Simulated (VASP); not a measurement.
# ZrPt3 (Pm-3m) in VASP: notebook, part 2 of 2

VASP 6.6.1. Earlier steps stand in the parts before.

**4. Single point, PBEsol**

This run uses another cell than the first one, of 15.88 Å³/atom.

INCAR reads:

```
SYSTEM = ZrPt3
ALGO     = Normal         ! electronic algorithm
EDIFF    = 1E-7           ! SCF threshold, eV
ENCUT    = 520            ! plane-wave cutoff, eV
GGA      = PS             ! functional
ISIF     = 2              ! what is computed and relaxed
ISMEAR   = 0              ! smearing method
LASPH    = .True.         ! aspherical terms in the spheres
LCHARG   = .False.        ! write CHGCAR
LREAL    = .False.        ! projectors in reciprocal space
LWAVE    = .False.        ! write WAVECAR
NBANDS   = 29             ! bands
NELM     = 100            ! most SCF steps
PREC     = Accurate       ! precision mode
SIGMA    = 0.1            ! smearing width, eV
```

KPOINTS reads:

```
k-points
0
Gamma
  4 4 4
  0 0 0
```

POSCAR reads:

```
ZrPt3
1.0
    3.9900000000      0.0000000000      0.0000000000
    0.0000000000      3.9900000000      0.0000000000
    0.0000000000      0.0000000000      3.9900000000
Zr Pt
1 3
Direct
    0.0000000000      0.0000000000      0.0000000000
    0.0000000000      0.5000000000      0.5000000000
    0.5000000000      0.0000000000      0.5000000000
    0.5000000000      0.5000000000      0.0000000000
```

Potentials or basis: VASP PAW PBE potentials, release 64 (Zr_sv, Pt).

On the command line:

```console
$ cat potpaw_PBE.64/Zr_sv/POTCAR potpaw_PBE.64/Pt/POTCAR > POTCAR
$ mpirun -np 1 vasp_std > vasp.out
```

OUTCAR:

```text
SYSTEM = ZrPt3
   EDIFF = 1E-7
   ENCUT = 520
   GGA = PS
   ISIF = 2
   ISMEAR = 0
   LASPH = .True.
   LREAL = .False.
   NELM = 100
   PREC = Accurate

 ion  position               nearest neighbor table
   1  0.000  0.000  0.000-   2 2.82   3 2.82   4 2.82   2 2.82   3 2.82   2 2.82   4 2.82   2 2.82
                             3 2.82   4 2.82   3 2.82   4 2.82
   2  0.000  0.500  0.500-   1 2.82   3 2.82   4 2.82   1 2.82   4 2.82   1 2.82   3 2.82   1 2.82
                             3 2.82   4 2.82   4 2.82   3 2.82
   3  0.500  0.000  0.500-   1 2.82   2 2.82   4 2.82   1 2.82   4 2.82   2 2.82   4 2.82   4 2.82
                             1 2.82   2 2.82   1 2.82   2 2.82
   4  0.500  0.500  0.000-   1 2.82   2 2.82   3 2.82   2 2.82   3 2.82   1 2.82   3 2.82   3 2.82
                             1 2.82   2 2.82   2 2.82   1 2.82

  LATTYP: Found a simple cubic cell.
 ALAT       =     3.9900000000

  Lattice vectors:

 A1 = (   3.9900000000,   0.0000000000,   0.0000000000)
 A2 = (   0.0000000000,   3.9900000000,   0.0000000000)
 A3 = (   0.0000000000,   0.0000000000,   3.9900000000)

Analysis of symmetry for initial positions (statically):
=====================================================================
 Subroutine PRICEL returns:
 Original cell was already a primitive cell.

 Routine SETGRP: Setting up the symmetry group for a
 simple cubic supercell.

 Subroutine GETGRP returns: Found 48 space group operations
 (whereof 48 operations were pure point group operations)
 out of a pool of 48 trial point group operations.

The static configuration has the point symmetry O_h .

Analysis of symmetry for dynamics (positions and initial velocities):
=====================================================================
 Subroutine PRICEL returns:
 Original cell was already a primitive cell.

 Routine SETGRP: Setting up the symmetry group for a
 simple cubic supercell.

 Subroutine GETGRP returns: Found 48 space group operations
 (whereof 48 operations were pure point group operations)
 out of a pool of 48 trial point group operations.

The dynamic configuration has the point symmetry O_h .

 Subroutine INISYM returns: Found 48 space group operations
 (whereof 48 operations are pure point group operations),
 and found     1 'primitive' translations

----------------------------------------------------------------------------------------

                                     Primitive cell

  volume of cell :      63.5212

  direct lattice vectors                    reciprocal lattice vectors
     3.990000000  0.000000000  0.000000000     0.250626566  0.000000000  0.000000000
     0.000000000  3.990000000  0.000000000     0.000000000  0.250626566  0.000000000
     0.000000000  0.000000000  3.990000000     0.000000000  0.000000000  0.250626566

  length of vectors
     3.990000000  3.990000000  3.990000000     0.250626566  0.250626566  0.250626566

  position of ions in fractional coordinates (direct lattice)
     0.000000000  0.000000000  0.000000000
     0.000000000  0.500000000  0.500000000
     0.500000000  0.000000000  0.500000000
     0.500000000  0.500000000  0.000000000

  ion indices of the primitive-cell ions
   primitive index   ion index
                 1           1
[... 29 lines left out ...]

 Following reciprocal coordinates:
            Coordinates               Weight
  0.000000  0.000000  0.000000      1.000000
  0.250000  0.000000  0.000000      6.000000
  0.500000  0.000000  0.000000      3.000000
  0.250000  0.250000  0.000000     12.000000
  0.500000  0.250000  0.000000     12.000000
  0.500000  0.500000  0.000000      3.000000
  0.250000  0.250000  0.250000      8.000000
  0.500000  0.250000  0.250000     12.000000
  0.500000  0.500000  0.250000      6.000000
  0.500000  0.500000  0.500000      1.000000
   k-points           NKPTS =     10   k-points in BZ     NKDIM =     10   number of bands    NBANDS=     29
   number of dos      NEDOS =    301   number of ions     NIONS =      4
   total plane-waves  NPLWV =  27000
   dimension x,y,z NGX =    30 NGY =   30 NGZ =   30
   dimension x,y,z NGXF=    60 NGYF=   60 NGZF=   60
   ions per type =               1   3
   NGX,Y,Z   is equivalent  to a cutoff of  12.50, 12.50, 12.50 a.u.
   NGXF,Y,Z  is equivalent  to a cutoff of  25.00, 25.00, 25.00 a.u.
 SYSTEM =  ZrPt3
   PREC   = accura    normal or accurate (medium, high low for compatibility)
   ISTART =      0    job   : 0-new  1-cont  2-samecut
   ICHARG =      2    charge: 1-file 2-atom 10-const
   ISPIN  =      1    spin polarized calculation?
   LNONCOLLINEAR =      F non collinear calculations
   LSORBIT =      F    spin-orbit coupling
   LASPH  =      T    aspherical Exc in radial PAW
   ENCUT  =  520.0 eV  38.22 Ry    6.18 a.u.   7.42  7.42  7.42*2*pi/ulx,y,z
   NELM   =    100;   NELMIN=  2; NELMDL= -5     # of ELM steps
   EDIFF  = 0.1E-06   stopping-criterion for ELM
   LREAL  =      F    real-space projection
   EDIFFG = 0.1E-05   stopping-criterion for IOM
   NSW    =      0    number of steps for IOM
   IBRION =     -1    ionic relax: 0-MD 1-quasi-New 2-CG
   NFREE  =      0    steps in history (QN), initial steepest desc. (CG)
   ISIF   =      2    stress and relaxation
   ISYM   =      2    0-nonsym 1-usesym 2-fastsym
   POTIM  = 0.5000    time-step for ionic-motion
   TEBEG  =    0.0;   TEEND  =   0.0 temperature during run
   PSTRESS=    0.0 pullay stress
   NELECT =      42.0000    total number of electrons
   NUPDOWN=      -1.0000    fix difference up-down
   EMIN   =  10.00;   EMAX   =-10.00  energy-range for DOS
   EFERMI =   0.00;   METHOD = LEGACY
   ISMEAR =     0;   SIGMA  =   0.10  broadening in eV -4-tet -1-fermi 0-gaus
   EFERMI_NEDOS =   21; number of points for ismear=-14 and -15
   IALGO  =     38    algorithm
   IMIX   =      4    mixing-type and parameters
     AMIX     =   0.40;   BMIX     =  1.00
     AMIX_MAG =   1.60;   BMIX_MAG =  1.00
  volume/ion in A,a.u.               =      15.88       107.17
  Fermi-wavevector in a.u.,A,eV,Ry     =   1.426215  2.695156 27.675468  2.034090
  Thomas-Fermi vector in A             =   2.546516
   LORBIT       =      0    0 simple, 1 ext, 2 COOP (PROOUT), +10 PAW based schemes
   GGA     = PS    functional components
   LHFCALC =     F    Hartree Fock is set to
   AEXX    =    0.0000 exact exchange contribution
   IVDW    =     0    specifies the selected vdW correction
   LEPSILON=     F    determine dielectric tensor
   LRPA    =     F    only Hartree local field effects (RPA)
 non-spin polarized calculation
 Gauss-broadening in eV      SIGMA  =   0.10
  energy-cutoff  :      520.00
  volume of cell :       63.52
 maximum number of plane-waves:      1743
 NGX is ok and might be reduce to    30
   NGX = 15   NGY = 15   NGZ = 15

 number of electron      42.0000007 magnetization

 Free energy of the ion-electron system (eV)
  ---------------------------------------------------
  ext. energy  EPLUGINS =         0.00000000
  ---------------------------------------------------
  free energy    TOTEN  =       -34.21335760 eV

  energy without entropy =      -34.20954057  energy(sigma->0) =      -34.21144909

 E-fermi :  11.8080     XC(G=0): -13.2687

 val. band max:       11.7487309134   @ k =   0.5000   0.5000   0.5000
 cond. band min:      12.1345121728   @ k =   0.5000   0.0000   0.0000
 fundamental gap:      0.3857812594
 Fermi energy:        11.8079719157

 k-point     1 :       0.0000    0.0000    0.0000
  band No.  band energies     occupation
      1     -37.6977      2.00000
      2     -15.7641      2.00000
      3     -15.7641      2.00000
      4     -15.7641      2.00000
      5       2.0364      2.00000
      6       4.6873      2.00000
[... 309 lines left out ...]
     28      15.1855      0.00000
     29      19.1866      0.00000

------------------------ aborting loop because EDIFF is reached ----------------------------------------

  FORCE on cell =-STRESS in cart. coord.  units (eV):
  Direction    XX          YY          ZZ          XY          YZ          ZX
  --------------------------------------------------------------------------------------
  -------------------------------------------------------------------------------------
  Total        0.5460795      0.5460795      0.5460795      0.0000000     -0.0000000      0.0000000
  in kB       13.7736087     13.7736087     13.7736087      0.0000000     -0.0000000      0.0000000
  external PRESSURE =      13.7736087 kB  Pullay stress =       0.0000000 kB

 VOLUME and BASIS-vectors are now :
 -----------------------------------------------------------------------------
  energy-cutoff  :      520.00
  volume of cell :       63.52
      direct lattice vectors                 reciprocal lattice vectors
     3.990000000  0.000000000  0.000000000     0.250626566  0.000000000  0.000000000
     0.000000000  3.990000000  0.000000000     0.000000000  0.250626566  0.000000000
     0.000000000  0.000000000  3.990000000     0.000000000  0.000000000  0.250626566

 POSITION                                       TOTAL-FORCE (eV/Angst)
 -----------------------------------------------------------------------------------
      0.00000      0.00000      0.00000         0.000000      0.000000      0.000000
      0.00000      1.99500      1.99500         0.000000      0.000000      0.000000
      1.99500      0.00000      1.99500         0.000000      0.000000      0.000000
      1.99500      1.99500      0.00000         0.000000      0.000000      0.000000
 -----------------------------------------------------------------------------------
    total drift:                                0.000000      0.000000     -0.000000

  FREE ENERGIE OF THE ION-ELECTRON SYSTEM (eV)
  ---------------------------------------------------
  free  energy   TOTEN  =       -34.2133575983 eV

  energy  without entropy=      -34.2095405720  energy(sigma->0) =      -34.21144909
```

Wall time 14 s (1 thread of Intel Xeon Platinum 8488C (Sapphire Rapids), shared host); peak memory 0.16 GiB.

What came out:

| Property | Result |
| --- | --- |
| Free energy | -34.2134 eV |
| Pressure | 1.4 GPa |
| Band gap on the k mesh | zero (bands 21 and 22 overlap by 1.91 eV) |

Levels at points of the mesh, in eV from the Fermi level:
```
           k point  band 18  band 19  band 20  band 21  band 22  band 23  band 24  band 25
(0.00, 0.00, 0.00)    -0.13    -0.13    -0.13     1.85     1.85     1.85     2.52     2.52
(0.50, 0.00, 0.00)    -2.64    -2.64    -1.44    -0.13     0.33     0.33     1.63     1.73
(0.50, 0.50, 0.00)    -2.99    -2.70    -2.47    -2.20     1.08     1.08     1.29     1.29
(0.50, 0.50, 0.50)    -0.60    -0.60    -0.60    -0.06    -0.06    -0.06     1.77     1.77
```

Caveat: the k points lie up to 0.39 Å⁻¹ apart, too coarse for converged energies and pressures of a metal; the PAW data sets were made with another functional, which shifts forces and pressure a little; spin-orbit coupling is left out, which moves the levels of the heavy elements.

**5. Summary**

| task | cell | k mesh | cutoff (eV) | gap on the mesh (eV) | pressure (GPa) |
| --- | --- | --- | --- | --- | --- |
| single point | a = 3.997 Å, 4 atoms | 10 × 10 × 10 | 520 | none | -0.2 |
| relaxation of cell and atoms | relaxed from a = 3.990 Å, 4 atoms | 10 × 10 × 10 | 600 | none | 0.0 |
| single point | a = 3.990 Å, 4 atoms | 4 × 4 × 4 | 520 | none | 1.4 |

Alike in all rows: level PBEsol; potentials or basis VASP PAW PBE potentials, release 64 (Zr_sv, Pt); no spin polarisation; smearing gaussian 0.1 eV.

Caveats: some runs use coarse meshes; the PAW data sets were made with another functional, which shifts forces and pressure a little; spin-orbit coupling is left out, which moves the levels of the heavy elements.

Absolute energies hang on the potentials; compare differences alone.
